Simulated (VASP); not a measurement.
# NbZn2 (P6_3/mmc) in VASP: single point with r2SCAN

Aim: the single point of NbZn2 with r2SCAN.

Everything below comes from runs of VASP 6.6.1. Logs are shortened: lines on timing, memory, paths and dates and some standing lists are left out, and cuts for length are marked.

### 1 The cell of the first run

It takes space group P6_3/mmc (No. 194, hexagonal). Conventional cell: a = 5.019 Å, b = 5.019 Å, c = 16.220 Å, α = 90.00°, β = 90.00°, γ = 120.00°. Within 3.9 Å of Nb (site symmetry 3m) lie 12 Zn at 2.93 to 2.94 Å and 4 Nb at 3.02 to 3.09 Å. Nb (site symmetry 3m) has 12 Zn at 2.91 to 2.96 Å and 4 Nb at 2.95 to 3.09 Å within 3.8 Å. Within 3.2 Å of Zn (site symmetry mm2) lie 6 Zn at 2.42 to 2.60 Å and 6 Nb at 2.93 Å. Within 3.3 Å of Zn (site symmetry 2/m) lie 6 Zn at 2.51 to 2.52 Å and 6 Nb at 2.91 to 2.93 Å. Within 3.3 Å of Zn (site symmetry 3m) lie 6 Zn at 2.50 to 2.52 Å and 6 Nb at 2.94 to 2.96 Å.

### 2 Single point, r2SCAN

POSCAR

```
NbZn2
1.0
    5.0192598822      0.0000000288      0.0000000000
   -2.5096299660      4.3468065518      0.0000000000
    0.0000000000      0.0000000000     16.2202999033
Nb Zn
8 16
Direct
    0.3333333333      0.6666666667      0.6568510527
    0.6666666667      0.3333333333      0.1568510527
    0.6666666667      0.3333333333      0.3431489473
    0.3333333333      0.6666666667      0.8431489473
    0.0000000000      0.0000000000      0.4090783408
    0.0000000000      0.0000000000      0.9090783408
    0.0000000000      0.0000000000      0.5909216592
    0.0000000000      0.0000000000      0.0909216592
    0.8392619551      0.6785239102      0.7500000000
    0.1607380449      0.8392619551      0.2500000000
    0.6785239102      0.8392619551      0.2500000000
    0.3214760898      0.1607380449      0.7500000000
    0.8392619551      0.1607380449      0.7500000000
    0.1607380449      0.3214760898      0.2500000000
    0.5000000000      0.0000000000      0.5000000000
    0.5000000000      0.5000000000      0.0000000000
    0.3333333333      0.6666666667      0.1268425667
    0.6666666667      0.3333333333      0.6268425667
    0.6666666667      0.3333333333      0.8731574333
    0.3333333333      0.6666666667      0.3731574333
    0.5000000000      0.0000000000      0.0000000000
    0.5000000000      0.5000000000      0.5000000000
    0.0000000000      0.5000000000      0.5000000000
    0.0000000000      0.5000000000      0.0000000000
```

INCAR.step1

```
PREC     = Accurate       # precision mode
ENCUT    = 520            # plane-wave cutoff, eV
ISMEAR   = -1             # smearing method
SIGMA    = 0.05           # smearing width, eV
LREAL    = Auto         
LASPH    = T              # aspherical terms in the spheres
NELM     = 100            # most SCF steps
NBANDS   = 166            # bands
GGA      = PE             # functional
ALGO     = Normal         # electronic algorithm
EDIFF    = 1E-4           # SCF threshold, eV
LWAVE    = T              # write WAVECAR
LCHARG   = F              # write CHGCAR
KPAR     = 4
```

INCAR.step2

```
PREC     = Accurate       # precision mode
ENCUT    = 520            # plane-wave cutoff, eV
EDIFF    = 1E-6           # SCF threshold, eV
ISMEAR   = -1             # smearing method
SIGMA    = 0.05           # smearing width, eV
LREAL    = Auto         
LASPH    = T              # aspherical terms in the spheres
NELM     = 100            # most SCF steps
ALGO     = Normal         # electronic algorithm
ISIF     = 2              # what is computed and relaxed
LWAVE    = F              # write WAVECAR
LCHARG   = F              # write CHGCAR
METAGGA  = R2SCAN         # meta-GGA
LMIXTAU  = T            
NBANDS   = 166            # bands
ISTART   = 1            
KPAR     = 4
```

KPOINTS

```
regular mesh
0
Gamma
  9 9 3
```

Potentials or basis: VASP PAW PBE potentials, release 64 (Nb_sv, Zn).

Launch:

```bash
cat potpaw_PBE.64/Nb_sv/POTCAR potpaw_PBE.64/Zn/POTCAR > POTCAR
cp INCAR.step1 INCAR
mpirun -np 4 vasp_std > vasp.out
cp INCAR.step2 INCAR
mpirun -np 4 vasp_std > vasp.out
```

OUTCAR:

```text
PREC = Accurate
   ENCUT = 520
   EDIFF = 1E-6
   ISMEAR = -1
   LREAL = Auto
   LASPH = T
   NELM = 100
   ISIF = 2
   METAGGA = R2SCAN
   ISTART = 1

 ion  position               nearest neighbor table
   1  0.333  0.667  0.657-  15 2.93  23 2.93  22 2.93  12 2.93   9 2.93  13 2.93  13 2.93  12 2.93
                             9 2.93  18 2.94  18 2.94  18 2.94   4 3.02
   2  0.667  0.333  0.157-  21 2.93  24 2.93  16 2.93  11 2.93  14 2.93  10 2.93  10 2.93  11 2.93
                            14 2.93  17 2.94  17 2.94  17 2.94   3 3.02
   3  0.667  0.333  0.343-  15 2.93  23 2.93  22 2.93  11 2.93  14 2.93  10 2.93  10 2.93  11 2.93
                            14 2.93  20 2.94  20 2.94  20 2.94   2 3.02
   4  0.333  0.667  0.843-  21 2.93  24 2.93  16 2.93  12 2.93   9 2.93  13 2.93  13 2.93  12 2.93
                             9 2.93  19 2.94  19 2.94  19 2.94   1 3.02
   5  0.000  0.000  0.409-  23 2.91  23 2.91  15 2.91  15 2.91  22 2.91  22 2.91  10 2.93  14 2.93
                            11 2.93   7 2.95  20 2.96  20 2.96  20 2.96
   6  0.000  0.000  0.909-  24 2.91  24 2.91  21 2.91  21 2.91  16 2.91  16 2.91  13 2.93   9 2.93
                            12 2.93   8 2.95  19 2.96  19 2.96  19 2.96
   7  0.000  0.000  0.591-  23 2.91  23 2.91  15 2.91  15 2.91  22 2.91  22 2.91  13 2.93   9 2.93
                            12 2.93   5 2.95  18 2.96  18 2.96  18 2.96
   8  0.000  0.000  0.091-  24 2.91  24 2.91  21 2.91  21 2.91  16 2.91  16 2.91  10 2.93  14 2.93
                            11 2.93   6 2.95  17 2.96  17 2.96  17 2.96
   9  0.839  0.679  0.750-  13 2.42  12 2.42  18 2.50  19 2.50  13 2.60  12 2.60   1 2.93   4 2.93
[... 17 lines left out ...]
  18  0.667  0.333  0.627-  13 2.50   9 2.50  12 2.50  15 2.52  23 2.52  22 2.52   1 2.94   1 2.94
                             1 2.94   7 2.96   7 2.96   7 2.96
  19  0.667  0.333  0.873-  13 2.50   9 2.50  12 2.50  21 2.52  24 2.52  16 2.52   4 2.94   4 2.94
                             4 2.94   6 2.96   6 2.96   6 2.96
  20  0.333  0.667  0.373-  10 2.50  14 2.50  11 2.50  15 2.52  23 2.52  22 2.52   3 2.94   3 2.94
                             3 2.94   5 2.96   5 2.96   5 2.96
  21  0.500  0.000  0.000-  16 2.51  16 2.51  24 2.51  24 2.51  19 2.52  17 2.52   6 2.91   6 2.91
                             8 2.91   8 2.91   2 2.93   4 2.93
  22  0.500  0.500  0.500-  15 2.51  15 2.51  23 2.51  23 2.51  20 2.52  18 2.52   5 2.91   7 2.91
                             5 2.91   7 2.91   1 2.93   3 2.93
  23  0.000  0.500  0.500-  22 2.51  22 2.51  15 2.51  15 2.51  20 2.52  18 2.52   5 2.91   7 2.91
                             5 2.91   7 2.91   1 2.93   3 2.93
  24  0.000  0.500  0.000-  16 2.51  16 2.51  21 2.51  21 2.51  19 2.52  17 2.52   6 2.91   8 2.91
                             6 2.91   8 2.91   2 2.93   4 2.93

  LATTYP: Found a hexagonal cell.
 ALAT       =     5.0192598822
 C/A-ratio  =     3.2316118878

  Lattice vectors:

 A1 = (   5.0192598822,   0.0000000288,   0.0000000000)
 A2 = (  -2.5096299660,   4.3468065518,   0.0000000000)
 A3 = (   0.0000000000,   0.0000000000,  16.2202999033)

Analysis of symmetry for initial positions (statically):
=====================================================================
 Subroutine PRICEL returns:
 Original cell was already a primitive cell.

 Routine SETGRP: Setting up the symmetry group for a
 hexagonal supercell.

 Subroutine GETGRP returns: Found 24 space group operations
 (whereof 12 operations were pure point group operations)
 out of a pool of 24 trial point group operations.

The static configuration has the point symmetry D_3d.
 The point group associated with its full space group is D_6h.

Analysis of symmetry for dynamics (positions and initial velocities):
=====================================================================
 Subroutine PRICEL returns:
 Original cell was already a primitive cell.

 Routine SETGRP: Setting up the symmetry group for a
 hexagonal supercell.

 Subroutine GETGRP returns: Found 24 space group operations
 (whereof 12 operations were pure point group operations)
 out of a pool of 24 trial point group operations.

The dynamic configuration has the point symmetry D_3d.
 The point group associated with its full space group is D_6h.

 Subroutine INISYM returns: Found 24 space group operations
 (whereof 12 operations are pure point group operations),
 and found     1 'primitive' translations

----------------------------------------------------------------------------------------

                                     Primitive cell

  volume of cell :     353.8905
[... 67 lines left out ...]
 Grid dimensions read from file:
 generate k-points for:    9    9    3

 Generating k-lattice:

  Cartesian coordinates                     Fractional coordinates (reciprocal lattice)
     0.022136951  0.012780775  0.000000000     0.111111111  0.000000000  0.000000000
    -0.000000000  0.025561549  0.000000000    -0.000000000  0.111111111  0.000000000
     0.000000000  0.000000000  0.020550380     0.000000000  0.000000000  0.333333333

  Length of vectors
     0.025561549  0.025561549  0.020550380

  Shift w.r.t. Gamma in fractional coordinates (k-lattice)
     0.000000000  0.000000000  0.000000000

 Subroutine IBZKPT returns following result:
 ===========================================

 Found     24 irreducible k-points:

 Following reciprocal coordinates:
            Coordinates               Weight
  0.000000  0.000000  0.000000      1.000000
  0.111111  0.000000  0.000000      6.000000
  0.222222  0.000000  0.000000      6.000000
  0.333333  0.000000  0.000000      6.000000
  0.444444  0.000000  0.000000      6.000000
  0.111111  0.111111  0.000000      6.000000
[... 16 lines left out ...]
  0.333333  0.222222  0.333333     24.000000
  0.333333  0.333333  0.333333      4.000000
   k-points           NKPTS =     24   k-points in BZ     NKDIM =     24   number of bands    NBANDS=    166
   number of dos      NEDOS =    301   number of ions     NIONS =     24
   total plane-waves  NPLWV = 201600
   dimension x,y,z NGX =    40 NGY =   40 NGZ =  126
   dimension x,y,z NGXF=    80 NGYF=   80 NGZF=  252
   ions per type =               8  16
   NGX,Y,Z   is equivalent  to a cutoff of  13.25, 13.25, 12.91 a.u.
   NGXF,Y,Z  is equivalent  to a cutoff of  26.50, 26.50, 25.83 a.u.
 SYSTEM =  unknown system
   PREC   = accura    normal or accurate (medium, high low for compatibility)
   ISTART =      1    job   : 0-new  1-cont  2-samecut
   ICHARG =      0    charge: 1-file 2-atom 10-const
   ISPIN  =      1    spin polarized calculation?
   LNONCOLLINEAR =      F non collinear calculations
   LSORBIT =      F    spin-orbit coupling
   LASPH  =      T    aspherical Exc in radial PAW
   ENCUT  =  520.0 eV  38.22 Ry    6.18 a.u.   9.33  9.33 30.16*2*pi/ulx,y,z
   NELM   =    100;   NELMIN=  2; NELMDL=  0     # of ELM steps
   EDIFF  = 0.1E-05   stopping-criterion for ELM
   LREAL  =      T    real-space projection
   EDIFFG = 0.1E-04   stopping-criterion for IOM
   NSW    =      0    number of steps for IOM
   IBRION =     -1    ionic relax: 0-MD 1-quasi-New 2-CG
   NFREE  =      0    steps in history (QN), initial steepest desc. (CG)
   ISIF   =      2    stress and relaxation
   ISYM   =      2    0-nonsym 1-usesym 2-fastsym
   POTIM  = 0.5000    time-step for ionic-motion
   TEBEG  =    0.0;   TEEND  =   0.0 temperature during run
   PSTRESS=    0.0 pullay stress
   NELECT =     296.0000    total number of electrons
   NUPDOWN=      -1.0000    fix difference up-down
   EMIN   =  10.00;   EMAX   =-10.00  energy-range for DOS
   EFERMI =   0.00;   METHOD = LEGACY
   ISMEAR =    -1;   SIGMA  =   0.05  broadening in eV -4-tet -1-fermi 0-gaus
   EFERMI_NEDOS =   21; number of points for ismear=-14 and -15
   IALGO  =     38    algorithm
   IMIX   =      4    mixing-type and parameters
     AMIX     =   0.40;   BMIX     =  1.00
     AMIX_MAG =   1.60;   BMIX_MAG =  1.00
  volume/ion in A,a.u.               =      14.75        99.51
  Fermi-wavevector in a.u.,A,eV,Ry     =   1.542467  2.914839 32.371026  2.379203
  Thomas-Fermi vector in A             =   2.648267
   LORBIT       =      0    0 simple, 1 ext, 2 COOP (PROOUT), +10 PAW based schemes
   METAGGA = R2SCAN    functional components
   LHFCALC =     F    Hartree Fock is set to
   AEXX    =    0.0000 exact exchange contribution
   IVDW    =     0    specifies the selected vdW correction
   LEPSILON=     F    determine dielectric tensor
   LRPA    =     F    only Hartree local field effects (RPA)
 non-spin polarized calculation
  energy-cutoff  :      520.00
  volume of cell :      353.89
 maximum number of plane-waves:      9576
 NGX is ok and might be reduce to    40
   NGX = 19   NGY = 19   NGZ = 61

 number of electron     295.9999837 magnetization

 Free energy of the ion-electron system (eV)
  ---------------------------------------------------
  ext. energy  EPLUGINS =         0.00000000
  ---------------------------------------------------
  free energy    TOTEN  =      -346.56718293 eV

  energy without entropy =     -346.50432485  energy(sigma->0) =     -346.53575389

 E-fermi :   6.4322     XC(G=0): -13.6234

 val. band max:        6.4222083145   @ k =   0.3333   0.1111   0.0000
 cond. band min:       6.4451140058   @ k =   0.2222   0.0000   0.0000
 fundamental gap:      0.0229056913
 Fermi energy:         6.4321911920

 k-point     1 :       0.0000    0.0000    0.0000
  band No.  band energies     occupation
      1     -49.9084      2.00000
      2     -49.8993      2.00000
      3     -49.8906      2.00000
      4     -49.8750      2.00000
      5     -49.8327      2.00000
      6     -49.8200      2.00000
[... 3901 lines left out ...]
    159       8.2399      0.00000
    160       8.2946      0.00000
 [bands above 160 left out]

------------------------ aborting loop because EDIFF is reached ----------------------------------------

  FORCE on cell =-STRESS in cart. coord.  units (eV):
  Direction    XX          YY          ZZ          XY          YZ          ZX
  --------------------------------------------------------------------------------------
  -------------------------------------------------------------------------------------
  Total        0.8122174      0.8122174      0.4875153      0.0000000      0.0000000      0.0000000
  in kB        3.6771724      3.6771724      2.2071402      0.0000000      0.0000000      0.0000000
  external PRESSURE =       3.1871617 kB  Pullay stress =       0.0000000 kB

 VOLUME and BASIS-vectors are now :
 -----------------------------------------------------------------------------
  energy-cutoff  :      520.00
  volume of cell :      353.89
      direct lattice vectors                 reciprocal lattice vectors
     5.019259882  0.000000029  0.000000000     0.199232560  0.115026974  0.000000000
    -2.509629966  4.346806552  0.000000000    -0.000000001  0.230053945  0.000000000
     0.000000000  0.000000000 16.220299903     0.000000000  0.000000000  0.061651141

 POSITION                                       TOTAL-FORCE (eV/Angst)
 -----------------------------------------------------------------------------------
     -0.00000      2.89787     10.65432        -0.000000      0.000000      0.000940
      2.50963      1.44894      2.54417        -0.000000      0.000000      0.000940
      2.50963      1.44894      5.56598        -0.000000      0.000000     -0.000940
     -0.00000      2.89787     13.67613        -0.000000      0.000000     -0.000940
      0.00000      0.00000      6.63537        -0.000000      0.000000      0.006564
      0.00000      0.00000     14.74552        -0.000000      0.000000      0.006564
[... 16 lines left out ...]
     -1.25481      2.17340      8.11015        -0.000000      0.000000      0.000000
     -1.25481      2.17340      0.00000        -0.000000      0.000000      0.000000
 -----------------------------------------------------------------------------------
    total drift:                               -0.000000     -0.000000      0.000000

  FREE ENERGIE OF THE ION-ELECTRON SYSTEM (eV)
  ---------------------------------------------------
  free  energy   TOTEN  =      -346.5671829267 eV

  energy  without entropy=     -346.5043248467  energy(sigma->0) =     -346.53575389
```

Wall time 26 min (4 MPI ranks of AMD EPYC 9R45 (Zen 5), shared host); peak memory 1.1 GiB.

What came out:

| Property | Result |
| --- | --- |
| Free energy | -346.5672 eV |
| Pressure | 0.3 GPa |
| Largest force | 0.007 eV/Å |
| Band gap on the k mesh | zero (bands 148 and 149 overlap by 0.76 eV) |

Forces in eV/Å, atoms in the order of the input:
```
Nb   0.000  0.000  0.001
Nb   0.000  0.000  0.001
Nb   0.000  0.000 -0.001
Nb   0.000  0.000 -0.001
Nb   0.000  0.000  0.007
Nb   0.000  0.000  0.007
Nb   0.000  0.000 -0.007
Nb   0.000  0.000 -0.007
Zn   0.000  0.005  0.000
Zn  -0.004  0.002  0.000
Zn   0.004  0.002  0.000
Zn  -0.004 -0.002  0.000
Zn   0.004 -0.002  0.000
Zn   0.000 -0.005  0.000
Zn   0.000  0.000  0.000
Zn   0.000  0.000  0.000
Zn   0.000  0.000 -0.003
Zn   0.000  0.000 -0.003
Zn   0.000  0.000  0.003
Zn   0.000  0.000  0.003
Zn   0.000  0.000  0.000
Zn   0.000  0.000  0.000
Zn   0.000  0.000  0.000
Zn   0.000  0.000  0.000
```

Stress tensor (GPa, compression positive):
```
0.37 0.00 0.00
0.00 0.37 0.00
0.00 0.00 0.22
```

Levels at points of the mesh, in eV from the Fermi level:
| k point | band 146 | band 147 | band 148 | band 149 | band 150 | band 151 |
| --- | --- | --- | --- | --- | --- | --- |
| (0.00, 0.00, 0.00) | -0.68 | -0.59 | -0.59 | -0.57 | -0.57 | 0.30 |

Caveat: the PAW data sets were made with another functional, which shifts forces and pressure a little.

The gap in the log of VASP goes by the Fermi energy; the results here count the filled bands.